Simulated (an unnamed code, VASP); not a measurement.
# CsPbBr3: VASP beside the unnamed code, part 2 of 2

Aim: how closely do two programs agree when they are given the same cell, functional and k mesh? The cell is taken from a series of runs on this material, whose earlier steps may have relaxed, scaled, displaced or heated it; both programs get it as it stands.

VASP 6.6.1 and the unnamed code.

So far: Starting point; VASP: elastic constants, r2SCAN.

## 3. The unnamed code: elastic constants, r2SCAN

Level of this step: the unnamed code beside VASP: Kohn-Sham DFT, plane waves, r2SCAN (unnamed code).

The unnamed code runs on its default PAW (the set named soft_2) files.

The same cell, functional, mesh and smearing now go to the unnamed code, which takes its cutoff from its data sets.

File input.yaml:

```yaml
crystal:
  lattice:
    - [5.9425925599, 0.0, 0.0]
    - [0.0, 5.9425925599, 0.0]
    - [0.0, 0.0, 5.9425925599]
  atoms:
    - { symbol: Cs, position: [0.0, 0.0, 0.0] }
    - { symbol: Pb, position: [0.5, 0.5, 0.5] }
    - { symbol: Br, position: [0.0, 0.5, 0.5] }
    - { symbol: Br, position: [0.5, 0.0, 0.5] }
    - { symbol: Br, position: [0.5, 0.5, 0.0] }
kpoints:
  mp_grid: { grid: [4, 4, 4] }
hamiltonian:
  xc: r2scan
scf:
  occupations: { method: gaussian, width: 0.02 }
output:
  forces: true
  stress: true
  eigenvalues: true
elastic:
  mode: relaxed_ion
  stencil: two_point
```

Launch:

```console
$ dft run input.yaml --threads 8 --pin off --max-ram 16384MiB --backend cpu --events-out ev --progress --plain --runs-dir out
```

Numbers of over 12 decimals in the logs are rounded to 6 here.

Output:

```text
Engine: dft, x86_64-unknown-linux-gnu
Pseudopotentials: kind: paw
Pseudopotential: Cs, paw, valence charge 9, recommended cutoff 500 eV (meta_gga), Cs.paw
Pseudopotential: Pb, paw, valence charge 14, recommended cutoff 500 eV (meta_gga), Pb.paw
Pseudopotential: Br, paw, valence charge 7, recommended cutoff 500 eV (meta_gga), Br.paw
Functional definition: r2SCAN
  parameter k0 = 0.174
  parameter k1 = 0.065
  parameter a1 = 4.9479
  exchange = r2scan_x(k0 = k0, k1 = k1, a1 = a1)
  correlation = r2scan_c
Crystal: 5 atoms, lattice volume = 209.859 Å³
Basis set: ecut = 500 eV, 5377 PW (Γ), exchange–correlation on 180×180×180 points (64 copies of the dense FFT grid, shifted against one another)
Bands: 27, of which v1, the nominal top of the filled ones, is band 22 counted from 1 (21 counted from 0)
Symmetry: 48 space group operations
Space group: Pm-3m (ITA 221), of the structure as read, at distance tolerance 5.9e-5 Å
k-points: 10 of 64
Non-local potential: Cs, projectors of the file, l = 0: 3, l = 1: 2, l = 2: 2, l = 3: 2
Non-local potential: Pb, projectors of the file, l = 0: 2, l = 1: 2, l = 2: 2, l = 3: 2
Non-local potential: Br, projectors of the file, l = 0: 2, l = 1: 2, l = 2: 2
PAW form: soft (Blöchl's): semilocal exchange-correlation on the pseudo side does not see the compensation charge
PAW frozen core: Cs, regenerated for the run's functional (the file was generated under x = pbe(κ = 0.804, μ = 0.219515), c = pbe(β = 0.066725))
PAW frozen core: Pb, regenerated for the run's functional (the file was generated under x = pbe(κ = 0.804, μ = 0.219515), c = pbe(β = 0.066725))
PAW frozen core: Br, regenerated for the run's functional (the file was generated under x = pbe(κ = 0.804, μ = 0.219515), c = pbe(β = 0.066725))
PAW one-centre angular grid: Cs, 302 points (default); XC on 160 Gauss nodes
PAW one-centre angular grid: Pb, 590 points (default); XC on 160 Gauss nodes
PAW one-centre angular grid: Br, 302 points (default); XC on 160 Gauss nodes
Initial density: superposition of atomic densities (neutral atoms: chi_scale 0, normalization atom), corrected by the library's trained network
Initial wavefunctions: pseudopotential atomic-orbital guess
Functional: x = r2scan, c = r2scan; τ floored in thin density (d = 2e-4 eV/Å³)
SCF iter   1: F=—  HF=-25992.723033 eV  |F-HF|=—  |Δ(HF+E_count)|=         —  Δρ=3.48e-3  dr2=2.99e-2  dr2_τ=8.66e-3  ethr=1.77e-3  ⟨swp⟩=8.8  Hψ=1514  notcnv=0
preconditioner: auto → Resta (q_TF=auto, 2.103 Å⁻¹)  ε∞=3.2  [insulator: Δε(μ)=2.061 eV  Ē_g=8.894 eV  σ=0.020 eV  W_gap=1.00  n_scr=26 (ndim 8)  ℏωp=13.1 eV  f_vac=0.059  D(μ)=0.00/eV (n_scr^D=0)  ε∞_Penn≈3.2]
SCF iter   2: F=—  HF=-25992.736793 eV  |F-HF|=—  |Δ(HF+E_count)|=   1.38e-2  Δρ=1.54e-3  dr2=7.10e-3  dr2_τ=2.14e-4  ethr=6.79e-5  ⟨swp⟩=3.1  Hψ=633  notcnv=0  defer=10
SCF iter   3: F=—  HF=-25992.735597 eV  |F-HF|=—  |Δ(HF+E_count)|=   1.20e-3  Δρ=3.08e-4  dr2=1.97e-4  dr2_τ=2.18e-5  ethr=1.61e-5  ⟨swp⟩=3.3  Hψ=578  notcnv=0  defer=10
SCF iter   4: F=—  HF=-25992.735662 eV  |F-HF|=—  |Δ(HF+E_count)|=   6.50e-5  Δρ=8.39e-5  dr2=1.72e-5  dr2_τ=8.19e-7  ethr=4.48e-7  ⟨swp⟩=2.1  Hψ=474  notcnv=0  defer=10
SCF iter   5: F=—  HF=-25992.735680 eV  |F-HF|=—  |Δ(HF+E_count)|=   1.72e-5  Δρ=1.63e-5  dr2=6.31e-7  dr2_τ=2.73e-8  ethr=3.90e-8  ⟨swp⟩=2.2  Hψ=408  notcnv=0  defer=10
SCF iter   6: F=—  HF=-25992.735636 eV  |F-HF|=—  |Δ(HF+E_count)|=   4.36e-5  Δρ=3.40e-6  dr2=2.46e-8  dr2_τ=2.05e-9  ethr=1.43e-9  ⟨swp⟩=2.0  Hψ=479  notcnv=0  defer=10
SCF iter   7: F=—  HF=-25992.735636 eV  |F-HF|=—  |Δ(HF+E_count)|=   2.28e-8  Δρ=6.25e-7  dr2=2.08e-9  dr2_τ=9.93e-11  ethr=5.59e-11  ⟨swp⟩=2.0  Hψ=475  notcnv=0  defer=10
SCF iter   8: F=—  HF=-25992.735636 eV  |F-HF|=—  |Δ(HF+E_count)|=  7.02e-10  Δρ=2.12e-7  dr2=1.84e-10  dr2_τ=1.12e-11  ethr=4.73e-12  ⟨swp⟩=2.7  Hψ=456  notcnv=0  defer=10
SCF iter   9: F=—  HF=-25992.735636 eV  |F-HF|=—  |Δ(HF+E_count)|=  7.28e-11  Δρ=6.17e-8  dr2=1.18e-11  dr2_τ=3.55e-13  ethr=4.18e-13 (applied; sched 1.00e-12)  ⟨swp⟩=2.0  Hψ=405  notcnv=0  defer=10
SCF iter  10: F=—  HF=-25992.735636 eV  |F-HF|=—  |Δ(HF+E_count)|=    0.00e0  Δρ=1.15e-8  dr2=2.64e-13  dr2_τ=6.46e-15  ethr=2.68e-14 (applied; sched 1.00e-12)  ⟨swp⟩=2.0  Hψ=480  notcnv=0  defer=10
[...]
SCF 1 converged in 11 iterations: F = -25992.735636 eV  dr2 = 9.27e-15
  greatest PAW one-centre occupation: 0.981 electrons in one spin orbital (limit 2), on the Pb atom at site 1 (counted from 0), in its partial waves of l = 2
Initial density: handed on by an earlier stage of this run
Initial wavefunctions: those handed on with the density
[...]
preconditioner: auto → Resta (q_TF=auto, 2.102 Å⁻¹)  ε∞=3.2  [insulator: Δε(μ)=2.042 eV  Ē_g=8.853 eV  σ=0.020 eV  W_gap=1.00  n_scr=26 (ndim 8)  ℏωp=13.1 eV  f_vac=0.059  D(μ)=0.00/eV (n_scr^D=0)  ε∞_Penn≈3.2]
[...]
SCF 4 converged in 6 iterations: F = -25992.735558 eV  dr2 = 3.81e-14
Symmetry: 8 space group operations
k-points: 21 of 64
[...]
preconditioner: auto → Resta (q_TF=auto, 2.103 Å⁻¹)  ε∞=3.2  [insulator: Δε(μ)=2.038 eV  Ē_g=8.860 eV  σ=0.020 eV  W_gap=1.00  n_scr=26 (ndim 8)  ℏωp=13.1 eV  f_vac=0.059  D(μ)=0.00/eV (n_scr^D=0)  ε∞_Penn≈3.2]
[...]
SCF iter   6: F=—  HF=-25992.735615 eV  |F-HF|=—  |Δ(HF+E_count)|=  1.09e-10  Δρ=2.48e-7  dr2=1.12e-10  dr2_τ=4.74e-12  ethr=1.02e-12  ⟨swp⟩=2.1  Hψ=951  notcnv=0  defer=21
SCF iter   7: F=—  HF=-25992.735615 eV  |F-HF|=—  |Δ(HF+E_count)|=  2.55e-10  Δρ=7.19e-8  dr2=8.41e-12  dr2_τ=3.79e-13  ethr=2.55e-13 (applied; sched 1.00e-12)  ⟨swp⟩=2.0  Hψ=1005  notcnv=0  defer=21
SCF iter   8: F=—  HF=-25992.735615 eV  |F-HF|=—  |Δ(HF+E_count)|=  1.09e-11  Δρ=2.86e-8  dr2=1.37e-12  dr2_τ=5.33e-14  ethr=1.91e-14 (applied; sched 1.00e-12)  ⟨swp⟩=2.0  Hψ=969  notcnv=0  defer=21
SCF iter   9: F=-25992.735615 eV  HF=-25992.735615 eV  |F-HF|=3.64e-12  |Δ(HF+E_count)|=  3.64e-12  Δρ=6.28e-9  dr2=6.41e-14  dr2_τ=2.65e-15  ethr=1.00e-12  ⟨swp⟩=3.6  Hψ=2601  notcnv=0
SCF 5 converged in 9 iterations: F = -25992.735615 eV  dr2 = 6.41e-14
iter 1 solved again at ethr=1.00e-12 eV; its pass at ethr=3.10e-3 eV (dr2=1.76e-10 eV) is discarded
SCF iter   1: F=—  HF=-25992.735615 eV  |F-HF|=—  |Δ(HF+E_count)|=         —  Δρ=1.05e-6  dr2=1.63e-10  dr2_τ=8.15e-10  ethr=1.00e-12  ⟨swp⟩=4.0  Hψ=3810  notcnv=0  defer=21
preconditioner: auto → Resta (q_TF=auto, 2.103 Å⁻¹)  ε∞=3.2  [insulator: Δε(μ)=2.040 eV  Ē_g=8.860 eV  σ=0.020 eV  W_gap=1.00  n_scr=26 (ndim 8)  ℏωp=13.1 eV  f_vac=0.059  D(μ)=0.00/eV (n_scr^D=0)  ε∞_Penn≈3.2]
SCF iter   2: F=—  HF=-25992.735615 eV  |F-HF|=—  |Δ(HF+E_count)|=   2.10e-8  Δρ=5.44e-7  dr2=4.67e-11  dr2_τ=1.80e-10  ethr=3.71e-13 (applied; sched 1.00e-12)  ⟨swp⟩=2.0  Hψ=1008  notcnv=0  defer=21
SCF iter   3: F=—  HF=-25992.735615 eV  |F-HF|=—  |Δ(HF+E_count)|=  8.91e-10  Δρ=3.94e-8  dr2=2.46e-12  dr2_τ=2.70e-12  ethr=1.06e-13 (applied; sched 1.00e-12)  ⟨swp⟩=2.0  Hψ=1008  notcnv=0  defer=21
SCF iter   4: F=—  HF=-25992.735615 eV  |F-HF|=—  |Δ(HF+E_count)|=  3.64e-11  Δρ=1.38e-8  dr2=3.91e-13  dr2_τ=1.80e-13  ethr=5.59e-15 (applied; sched 1.00e-12)  ⟨swp⟩=2.0  Hψ=1008  notcnv=0  defer=21
SCF iter   5: F=-25992.735615 eV  HF=-25992.735615 eV  |F-HF|=0.00e0  |Δ(HF+E_count)|=  7.28e-12  Δρ=3.65e-9  dr2=3.27e-14  dr2_τ=4.05e-15  ethr=1.00e-12  ⟨swp⟩=5.0  Hψ=2231  notcnv=0
SCF 6 converged in 5 iterations: F = -25992.735615 eV  dr2 = 3.27e-14
SCF converged after 2 iterations
Free energy (F): -25992.735636 eV
Harris-Foulkes:  -25992.735636 eV  (|F-HF|=7.28e-12)
Internal energy: -25992.735636 eV  (E = F + TS)
E sigma→0 (E₀):  -25992.735636 eV
Fermi energy:    4.106122 eV
--- Per-component energies (eV) ---
  E_band       = -279.504824
  E_kinetic    = 829.953260
  E_local      = -2702.005517  (includes V_loc(G=0)·N_el)
  E_nonlocal   = 589.771470
  E_hartree    = 992.543430
  E_xc         = -1124.494927
  E_vxc        = -628.449963  (∫ρ·V_xc dr)
  E_paw        = -22334.061537  (= ΣΔE_a)
  E_vpaw       = -389.005505  (= ΣTr[D̂ρ^β])
  E_aug_tail   = 0.000018  (compensation charges beyond the density's cutoff)
  E_vtau       = 35.144553  (kinetic-family band-sum trace: ∫τ·v_τ [+ j·A + Jᵃ·Aᵃ] dr)
  E_ewald      = -2244.982634
  E_core_change = 0.540800  (= ΣΔE_core)
  E_smearing   = -0.000000  (= −TS)
  E_closure    = 0.000000  (closes the sum)
  Σ components = -25992.735636   (vs F -25992.735636, Δ=0.00e0)
--- Forces (eV/Å), atoms counted from 1 ---
  atom   1  Cs     0.00000000     0.00000000     0.00000000
  atom   2  Pb     0.00000000    -0.00000000    -0.00000000
  atom   3  Br     0.00000000     0.00000000     0.00000000
  atom   4  Br     0.00000000    -0.00000000     0.00000000
  atom   5  Br     0.00000000    -0.00000000    -0.00000000
  max |Σ_I F_I| component: 2.25e-28 eV/Å
--- Stress (GPa, compression-positive) ---
        0.022694       0.000000       0.000000
        0.000000       0.022694       0.000000
        0.000000       0.000000       0.022694
  P = ⅓ Tr σ = 0.0227 GPa (0.227 kbar)
--- Band table (eV; the first three rows and the last of 10) ---
  k-point 0: bands = [... 18 lower, 1.0004, 1.1050, 1.1050, 1.1050, 6.7373, 7.7758, 7.7758, 8.5944, ... 1 higher]
  k-point 1: bands = [... 18 lower, 0.9423, 1.0521, 1.0521, 1.1371, 7.2660, 7.8062, 8.1518, 8.2073, ... 1 higher]
  k-point 2: bands = [... 18 lower, 0.8865, 1.0112, 1.0112, 1.6816, 6.0996, 8.1438, 8.7083, 8.7644, ... 1 higher]
  k-point 9: bands = [... 18 lower, 1.4657, 1.4657, 1.4657, 3.0845, 5.1280, 5.1280, 5.1280, 8.3110, ... 1 higher]
--- Elastic constants: 2 strain directions × 2 members + reference (group order 48) ---
  dense FFT box of the reference and of every strained cell: 45×45×45
  strains applied: 11, 23; error gains: componentwise 1.00 (the most a stress slope's error grows in a printed constant), spectral 1.73 (1 for all six strains in a standard setting)
  C = ∂σ_k/∂η_j (tension-positive GPa; Voigt order 11 22 33 23 13 12):
        50.306      6.811      6.811     -0.000     -0.000     -0.000
         6.811     50.306      6.811     -0.000     -0.000     -0.000
         6.811      6.811     50.306     -0.000     -0.000     -0.000
        -0.000     -0.000     -0.000      4.746      0.000      0.000
         0.000      0.000     -0.000     -0.000      4.746     -0.000
         0.000     -0.000      0.000      0.000      0.000      4.746
  reference stress σ⁰ (GPa):     -0.023     -0.023     -0.023     -0.000      0.000      0.000
  C* (energy form; C + prestress term) asymmetry max|C*_kj − C*_jk| = 1.448e-18 GPa — a small one proves nothing (zero by symmetry where the batch's group is 432, −43m or m−3m); a large one is finite-difference/SCF noise where every solve meets its electron count
  moduli (Voigt/Reuss/Hill, GPa): K = 21.31/21.31/21.31   G = 11.55/6.90/9.23   E = 24.19   ν = 0.311
  mechanically stable: yes (min eigenvalue of sym C = 4.75 GPa)
  strain η (Voigt 11):  stress-route row diagonal C_11 = 50.31 GPa, energy-path curvature d²(F+E_count+ΔE)/dδ²/Ω₀ = 50.30 GPa
         δ    σ_11 (GPa)             F (eV)   n_scf  n_hpsi   n_pw
    -2.000e-3      -0.1245      -25992.7354357       9   11729   5400   relax 0 steps, max|allowed force component| 3.29e-28 eV/Å
     2.000e-3       0.0767      -25992.7355581       6    8905   5400   relax 0 steps, max|allowed force component| 3.81e-28 eV/Å
  strain η (Voigt 23):  stress-route row diagonal C_44 = 4.75 GPa, energy-path curvature d²(F+E_count+ΔE)/dδ²/Ω₀ = 4.75 GPa
         δ    σ_23 (GPa)             F (eV)   n_scf  n_hpsi   n_pw
    -2.000e-3      -0.0095      -25992.7356151       9   13581   5400   relax 0 steps, max|allowed force component| 4.07e-29 eV/Å
     2.000e-3       0.0095      -25992.7356151       5    9537   5400   relax 0 steps, max|allowed force component| 9.78e-30 eV/Å
```

The job ended after 7.8 s (8 threads of Intel Xeon Platinum 8581C at 2.30GHz (Emerald Rapids), shared host; peak memory 1.2 GiB).

## 4. Comparison

Known differences besides the potentials themselves: VASP keeps PBE cores, the unnamed code makes them for the functional; the cutoff is 500 eV in the unnamed code and 550 eV in VASP; VASP takes each elastic constant from one size of strain, the unnamed code from those that its log lists. Total energies have different zeros and are not compared.

Compared:

| quantity | unnamed code | VASP | difference |
| --- | --- | --- | --- |
| C11 (GPa) | 50.3 | 50.6 | -0.66 % |
| C22 (GPa) | 50.3 | 50.6 | -0.66 % |
| C33 (GPa) | 50.3 | 50.6 | -0.66 % |
| C12 (GPa) | 6.8 | 6.8 | -0.43 % |
| C13 (GPa) | 6.8 | 6.8 | -0.43 % |
| C23 (GPa) | 6.8 | 6.8 | -0.43 % |
| C44 (GPa) | 4.7 | 4.8 | -1.34 % |
| C55 (GPa) | 4.7 | 4.8 | -1.34 % |
| C66 (GPa) | 4.7 | 4.8 | -1.34 % |

## 5. Results

```
difference in C44 (elastic constants, r2SCAN) : -1.3 %
```

The difference in C44 is -1.3 % (elastic constants, r2SCAN), within the 5 % picked in this series as the mark of a large difference. Such differences can come from data sets, numerical settings and the points named under the comparisons, not from the functional's error against experiment.

[Lines on the potential files, build, host, timing and source positions are cut from VASP's logs without a mark.]

[Logs are printed without paths, hosts, clocks, repeated set-up lines and the standing remarks that a program may print on its own settings, such as how far it seeks lower states.]

[Hosts, paths, dates, database ids (printed as entryN), source tags and the programs' standing remarks are cut or masked in the printed files.]

[VASP runs that did not converge can be left out without a line of their own.]
